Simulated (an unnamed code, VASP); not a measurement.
**MnS: VASP beside the unnamed code**

One calculation is typed for both programs; each brings its own data sets and cutoff. How far apart do they land? The start cell is built, not measured: As first built, before any earlier steps moved the atoms: it takes the MnSe structure with some of its atoms replaced by other elements, volume scaled by an estimate. The cell comes out of the VASP series on this material, whose earlier steps may have relaxed, scaled or displaced it; both programs get it as it stands.

Method: plane waves, with VASP 6.6.1 beside it; relaxation of cell and atoms at LDA, in the unnamed code.

## Step 1: The structure

It takes space group Fm-3m (No. 225, cubic). The conventional cell has a = 4.750 Å, b = 4.750 Å, c = 4.750 Å, α = 90.00°, β = 90.00°, γ = 90.00°. Mn has 6 S at 2.38 Å nearest. Nearest to S lie 6 Mn at 2.38 Å. As first built, before any earlier steps moved the atoms: sites of the MnSe structure (space group 225) filled with other elements, volume scaled by an estimate. Farther neighbours and most contacts between anions are not listed.

## Step 2: unnamed code: relaxation of cell and atoms, LDA

The unnamed code runs on its default PAW (the set named soft_2) files.

The relaxed volume is the usual yardstick between codes: its relative difference is about their pressure difference at one cell divided by the bulk modulus.

The input, input.yaml:

```yaml
crystal:
  lattice:
    - [0.0, 2.3750075588, 2.3750075588]
    - [2.3750075588, 0.0, 2.3750075588]
    - [2.3750075588, 2.3750075588, 0.0]
  atoms:
    - { symbol: Mn, position: [0.5, 0.5, 0.5], spin: 4.0 }
    - { symbol: S, position: [0.0, 0.0, 0.0] }
hamiltonian:
  xc: lda
  pseudopotentials: { kind: paw }
magnetization:
  spin_polarized: true
kpoints:
  mp_grid: { grid: [7, 7, 7] }
scf:
  occupations: { method: gaussian, width: 0.05 }
relax:
  f_tol: 0.01
  max_steps: 60
  cell: { stress_tol: 0.05 }
output:
  forces: true
  stress: true
```

The run is started by

```console
$ dft run input.yaml --threads 4 --pin off --max-ram 9216MiB --backend cpu --events-out ev --progress --plain --runs-dir out
```

Numbers of over 12 decimals in the logs are rounded to 6 here.

Log:

```text
Engine: dft, x86_64-unknown-linux-gnu
Pseudopotentials: kind: paw
Pseudopotential: Mn, paw, valence charge 15, recommended cutoff 420 eV (normal), Mn.paw
Pseudopotential: S, paw, valence charge 6, recommended cutoff 420 eV (normal), S.paw
Functional definition: SPW92
  exchange = slater_x
  correlation = pw_c
Crystal: 2 atoms, lattice volume = 26.793 Å³
Basis set: ecut = 420 eV, 531 PW (Γ)
Bands: 17, of which v1, the nominal top of the filled ones, is band 11 counted from 1 (10 counted from 0)
Symmetry: 48 space group operations
Space group: Fm-3m (ITA 225), of the structure as read, at distance tolerance 3.0e-5 Å
Magnetic group: BNS 225.116 (UNI 1618), of the structure as read, at distance tolerance 3.0e-5 Å
k-points: 20 of 343
Non-local potential: Mn, projectors of the file, l = 0: 3, l = 1: 2, l = 2: 3, l = 3: 1
Non-local potential: S, projectors of the file, l = 0: 2, l = 1: 2, l = 2: 2
PAW form: soft (Blöchl's): semilocal exchange-correlation on the pseudo side does not see the compensation charge
PAW frozen core: Mn, regenerated for the run's functional, and the local potential with it (the file was generated under x = pbe(κ = 0.804, μ = 0.219515), c = pbe(β = 0.066725))
PAW frozen core: S, regenerated for the run's functional, and the local potential with it (the file was generated under x = pbe(κ = 0.804, μ = 0.219515), c = pbe(β = 0.066725))
PAW one-centre angular grid: Mn, 590 points (default); XC on 64 Gauss nodes
PAW one-centre angular grid: S, 110 points (default); XC on 64 Gauss nodes
Initial density: superposition of atomic densities (chi_scale 0.1, normalization cell, long waves kept (reshape's long-wave potential 0.00 eV rms))
Starting moments: Σ|m| = 4 μB on 1 of 2 sites
Initial wavefunctions: pseudopotential atomic-orbital guess
Functional: x = slater, c = lda
SCF iter   1: F=—  HF=-4710.329749 eV  |F-HF|=—  |Δ(HF+E_count)|=         —  Δρ=4.18e-2 (↑4.18e-2 ↓2.58e-2)  dr2=1.11e0  dr2_m=2.67e-2  M=3.914 μB ∫|m|=3.916 μB  β_m=0.30  ethr=3.10e-3  ⟨swp⟩=4.7  Hψ=3197  notcnv=0
Mixer restart at iter 1: flushing history
preconditioner: auto → none  [metal: Δε(μ)=0.063 eV  Ē_g=10.768 eV  σ=0.050 eV  W_gap=0.49  n_scr=8 (ndim 8)  ℏωp=25.9 eV  f_vac=0.000  D(μ)=1.37/eV (n_scr^D=14)  sad-step TF]
SCF iter   2: F=—  HF=-4710.858534 eV  |F-HF|=—  |Δ(HF+E_count)|=   5.29e-1  Δρ=2.07e-2 (↑1.81e-2 ↓2.07e-2)  dr2=4.28e-1  dr2_m=6.15e-3  M=3.853 μB ∫|m|=3.856 μB  β_m=0.46  ethr=3.10e-3  ⟨swp⟩=2.3  Hψ=1256  notcnv=0  defer=62
SCF iter   3: F=—  HF=-4711.358984 eV  |F-HF|=—  |Δ(HF+E_count)|=   5.00e-1  Δρ=1.47e-2 (↑1.47e-2 ↓1.25e-2)  dr2=1.95e-2  dr2_m=3.80e-2  M=3.704 μB ∫|m|=3.709 μB  β_m=0.73  ethr=2.04e-3  ⟨swp⟩=2.9  Hψ=1193  notcnv=0  defer=62
SCF iter   4: F=—  HF=-4711.475222 eV  |F-HF|=—  |Δ(HF+E_count)|=         —  Δρ=1.94e-2 (↑1.94e-2 ↓1.77e-2)  dr2=8.89e-3  dr2_m=8.25e-2  M=3.414 μB ∫|m|=3.421 μB  β_m=0.73  ethr=9.30e-5  ⟨swp⟩=2.4  Hψ=1339  notcnv=0  defer=59
Mixer restart at iter 4: flushing history
SCF iter   5: F=—  HF=-4711.472477 eV  |F-HF|=—  |Δ(HF+E_count)|=   2.74e-3  Δρ=6.13e-3 (↑4.63e-3 ↓6.13e-3)  dr2=1.35e-3  dr2_m=6.92e-3  M=3.414 μB ∫|m|=3.421 μB  β_m=0.85  ethr=4.23e-5  ⟨swp⟩=2.5  Hψ=1220  notcnv=0  defer=59
SCF iter   6: F=—  HF=-4711.474672 eV  |F-HF|=—  |Δ(HF+E_count)|=   2.20e-3  Δρ=4.04e-3 (↑4.04e-3 ↓1.12e-3)  dr2=3.43e-3  dr2_m=9.44e-4  M=3.408 μB ∫|m|=3.415 μB  β_m=0.70  ethr=6.44e-6  ⟨swp⟩=2.0  Hψ=1308  notcnv=0  defer=59
SCF iter   7: F=—  HF=-4711.473113 eV  |F-HF|=—  |Δ(HF+E_count)|=   1.56e-3  Δρ=1.32e-3 (↑1.32e-3 ↓9.68e-4)  dr2=1.35e-3  dr2_m=1.52e-5  M=3.413 μB ∫|m|=3.419 μB  β_m=0.49  ethr=6.44e-6  ⟨swp⟩=2.0  Hψ=1352  notcnv=0  defer=59
SCF iter   8: F=—  HF=-4711.472884 eV  |F-HF|=—  |Δ(HF+E_count)|=   2.28e-4  Δρ=2.23e-4 (↑2.23e-4 ↓1.88e-4)  dr2=2.78e-5  dr2_m=3.26e-6  M=3.412 μB ∫|m|=3.418 μB  β_m=0.74  ethr=6.44e-6  ⟨swp⟩=1.9  Hψ=888  notcnv=0  defer=59
SCF iter   9: F=—  HF=-4711.472890 eV  |F-HF|=—  |Δ(HF+E_count)|=   5.53e-6  Δρ=8.74e-5 (↑2.89e-5 ↓8.74e-5)  dr2=1.08e-6  dr2_m=8.20e-7  M=3.412 μB ∫|m|=3.418 μB  β_m=0.87  ethr=1.32e-7  ⟨swp⟩=2.0  Hψ=865  notcnv=0  defer=59
SCF iter  10: F=—  HF=-4711.472890 eV  |F-HF|=—  |Δ(HF+E_count)|=   3.25e-7  Δρ=3.26e-6 (↑3.26e-6 ↓1.25e-6)  dr2=2.00e-9  dr2_m=1.11e-9  M=3.412 μB ∫|m|=3.418 μB  β_m=0.94  ethr=5.13e-9  ⟨swp⟩=1.9  Hψ=885  notcnv=0  defer=59
SCF iter  11: F=-4711.472890 eV  HF=-4711.472890 eV  |F-HF|=1.30e-9  |Δ(HF+E_count)|=  2.76e-10  Δρ=1.33e-6 (↑9.46e-7 ↓1.33e-6)  dr2=1.48e-9  dr2_m=2.09e-11  M=3.412 μB ∫|m|=3.418 μB  ethr=9.52e-12  ⟨swp⟩=1.4  Hψ=1925  notcnv=0
SCF 1 converged in 11 iterations: F = -4711.472890 eV  dr2 = 1.48e-9
  greatest PAW one-centre occupation: 1.003 electrons in one spin orbital (limit 2), on the Mn atom at site 0 (counted from 0), in its partial waves of l = 1
relax step   1: F+E_penalty+E_count = -4711.47289003 eV  Δ(F+E_penalty+E_count) = +0.000e0 eV  max|allowed force component| = 7.212e-29 eV/Å  Δτ_max = 0.0000 Å  P = +2.479 GPa  Ω = 26.793 Å³  (11 SCF iters, dr2 threshold 1.00e-7 eV, accepted)
[...]
relax step   2: F+E_penalty+E_count = -4711.47571857 eV  Δ(F+E_penalty+E_count) = -2.829e-3 eV  max|allowed force component| = 3.642e-29 eV/Å  Δτ_max = 0.0000 Å  P = +0.934 GPa  Ω = 27.065 Å³  energy of the carried Pulay correction = -6.382e-5 eV  (7 SCF iters, dr2 threshold 2.00e-7 eV, accepted)
[...]
relax step   3: F+E_penalty+E_count = -4711.47616416 eV  Δ(F+E_penalty+E_count) = -4.456e-4 eV  max|allowed force component| = 1.735e-29 eV/Å  Δτ_max = 0.0000 Å  P = +0.005 GPa  Ω = 27.232 Å³  energy of the carried Pulay correction = -1.027e-4 eV  (7 SCF iters, dr2 threshold 2.00e-7 eV, accepted)
[...]
relax step   4: F+E_penalty+E_count = -4711.47627179 eV  Δ(F+E_penalty+E_count) = -1.076e-4 eV  max|allowed force component| = 3.017e-29 eV/Å  Δτ_max = 0.0000 Å  P = +0.009 GPa  Ω = 27.232 Å³  stress off target by 9.48e-3 GPa  SCF on the basis re-selected at this cell (its energy is not comparable with the rows above)  (8 SCF iters)
basis re-selected at this cell: Δ(F+E_penalty+E_count) = -1.076e-4 eV, ΔP = +0.004 GPa vs the last step (what re-selecting the basis moved, of the pressure what is left beyond the Pulay correction that the steps carried, after the strain that the cell walked since its last selection, with what the two solves' SCF thresholds leave and, on support functions, any second-order correction that the steps lacked; it is no m [...]
SCF converged after 8 iterations
Magnetization: 3.4140 μB (12.2070 up, 8.7930 down)
Absolute magnetization: 3.4215 μB (∫|ρ↑−ρ↓|, with the PAW one-centre terms)
Spin contamination: 0.0382 ħ² per cell (⟨S²⟩ above its minimum at these occupations)
Per-site moments (μB) at R_I (Å): [(3.058657, 0.985004), (0.069767, 0.985004)]
Free energy (F): -4711.476272 eV
Harris-Foulkes:  -4711.476272 eV  (|F-HF|=9.09e-13)
Internal energy: -4711.474133 eV  (E = F + TS)
E sigma→0 (E₀):  -4711.475202 eV
Entropy (-TS):   -0.002139 eV (-1.069 meV/atom)
Fermi energy:    14.164964 eV
--- Per-component energies (eV) ---
  E_band       = -218.162282
  E_kinetic    = 416.632185
  E_local      = -2198.077184  (includes V_loc(G=0)·N_el)
  E_nonlocal   = 281.211207
  E_hartree    = 913.587652
  E_xc         = -210.285968
  E_vxc        = -234.535089  (∫ρ·V_xc dr)
  E_paw        = -1815.333564  (= ΣΔE_a)
  E_vpaw       = -310.568737  (= ΣTr[D̂ρ^β])
  E_aug_tail   = -0.000010  (compensation charges beyond the density's cutoff)
  E_ewald      = -2099.745600
  E_core_change = 0.537151  (= ΣΔE_core)
  E_smearing   = -0.002139  (= −TS)
  E_closure    = -0.000000  (closes the sum)
  Σ components = -4711.476272   (vs F -4711.476272, Δ=0.00e0)
--- Forces (eV/Å), atoms counted from 1 ---
  atom   1  Mn     0.00000000    -0.00000000     0.00000000
  atom   2  S     -0.00000000    -0.00000000     0.00000000
  max |Σ_I F_I| component: 5.75e-29 eV/Å
--- Stress (GPa, compression-positive) ---
        0.009475       0.000000       0.000000
        0.000000       0.009475       0.000000
        0.000000       0.000000       0.009475
  P = ⅓ Tr σ = 0.0095 GPa (0.095 kbar)
--- Relaxed structure (3 steps of the walk, 3 accepted, 1 SCFs on fresh bases) ---
  F+E_penalty+E_count = -4711.47627179 eV   max|allowed force component| = 3.017e-29 eV/Å   (the final SCF, on the basis selected at the relaxed cell)
  cell:  # Å, volume = 27.2316 Å³
    - [0, 2.387889, 2.387889]
    - [2.387889, 0, 2.387889]
    - [2.387889, 2.387889, 0]
  atoms:
    - { symbol: Mn, position: [0.5, 0.5, 0.5] }
    - { symbol: S, position: [0, 0, 0] }
```

The job ended after 2.2 s (4 threads of Intel Xeon 6975P-C (Granite Rapids), shared host; peak memory 0.36 GiB; 4.1 s of CPU time).

## Step 3: VASP: relaxation of cell and atoms, LDA

The same cell, functional (in two slightly different forms), mesh and smearing now go to VASP, with its own data sets and cutoff.

Lines of VASP's logs that name or quote its potential files are left out.

The input, INCAR:

```
SYSTEM = MnS
PREC = Accurate
ENCUT = 400
EDIFF = 1E-06
NELM = 100
ISMEAR = 0
SIGMA = 0.05
LREAL = .FALSE.
ALGO = Normal
GGA = CA
NBANDS = 16
ISPIN = 2
MAGMOM = 4 0
LMAXMIX = 4
LORBIT = 11
LWAVE = .FALSE.
LCHARG = .FALSE.
IBRION = 2
NSW = 60
ISIF = 3
EDIFFG = -0.01
```

The input, POSCAR:

```
MnS
1.0
    0.0000000000      2.3750075588      2.3750075588
    2.3750075588      0.0000000000      2.3750075588
    2.3750075588      2.3750075588      0.0000000000
Mn S
1 1
Direct
    0.5000000000      0.5000000000      0.5000000000
    0.0000000000      0.0000000000      0.0000000000
```

The input, KPOINTS:

```
Automatic mesh
0
Gamma
7 7 7
0 0 0
```

PAW data sets: Mn_pv and S (LDA family, release 64).

The run is started by

```console
$ mpirun -np 1 vasp_std
```

Log:

```text
[banner, memory and clock lines left out]
running    1 mpi-ranks, on    1 nodes
 distrk:  each k-point on    1 cores,    1 groups
 distr:  one band on    1 cores,    1 groups

 POSCAR found type information on POSCAR MnS
 POSCAR found :  2 types and       2 ions
 LDA part: xc-table for (Slater(with rela. corr.)+CA(PZ))
 , standard interpolation
 POSCAR, INCAR and KPOINTS ok, starting setup
 FFT: planning ... GRIDC
 FFT: planning ... GRID_SOFT
 FFT: planning ... GRID
 WAVECAR not read
 entering main loop
       N       E                     dE             d eps       ncg     rms          rms(c)
DAV:   1     0.120821058087E+03    0.12082E+03   -0.94284E+03  1304   0.110E+03
DAV:   2    -0.119903513262E+02   -0.13281E+03   -0.12678E+03  1464   0.307E+02
DAV:   3    -0.164680059777E+02   -0.44777E+01   -0.44545E+01  1400   0.619E+01
DAV:   4    -0.165123437465E+02   -0.44338E-01   -0.44324E-01  1688   0.641E+00
DAV:   5    -0.165131349414E+02   -0.79119E-03   -0.79116E-03  1440   0.822E-01    0.159E+01
DAV:   6    -0.158448686657E+02    0.66827E+00   -0.84152E+00  1328   0.409E+01    0.110E+01
DAV:   7    -0.153995962720E+02    0.44527E+00   -0.20623E+00  1288   0.231E+01    0.618E+00
DAV:   8    -0.153817004905E+02    0.17896E-01   -0.67149E-02  1408   0.254E+00    0.338E+00
DAV:   9    -0.153794153857E+02    0.22851E-02   -0.99561E-03  1632   0.112E+00    0.571E-01
DAV:  10    -0.153790780417E+02    0.33734E-03   -0.34896E-03  1384   0.741E-01    0.204E-01
DAV:  11    -0.153791733146E+02   -0.95273E-04   -0.13316E-04  1648   0.119E-01    0.111E-01
DAV:  12    -0.153791834689E+02   -0.10154E-04   -0.42228E-05  1616   0.716E-02    0.445E-02
DAV:  13    -0.153791860408E+02   -0.25719E-05   -0.65599E-06  1392   0.267E-02    0.236E-02
DAV:  14    -0.153791871218E+02   -0.10810E-05   -0.11058E-06   864   0.137E-02    0.564E-03
DAV:  15    -0.153791872263E+02   -0.10455E-06   -0.37304E-07   712   0.539E-03
   1 F= -.15379187E+02 E0= -.15377960E+02  d E =-.153792E+02  mag=     3.2827
 curvature:   0.00 expect dE= 0.000E+00 dE for cont linesearch  0.000E+00
 trial: gam= 0.00000 g(F)=  0.239E-59 g(S)=  0.265E-04 ort = 0.000E+00 (trialstep = 0.100E+01)
 search vector abs. value=  0.265E-04
 reached required accuracy - stopping structural energy minimisation
```

(Continued in part 2 of 2.)

[Lines on the potential files, build, host, timing and source positions are cut from VASP's logs without a mark.]

[Logs are printed without paths, hosts, clocks, repeated set-up lines and the standing remarks that a program may print on its own settings, such as how far it seeks lower states.]

[Hosts, paths, dates, database ids (printed as entryN), source tags and the programs' standing remarks are cut or masked in the printed files.]
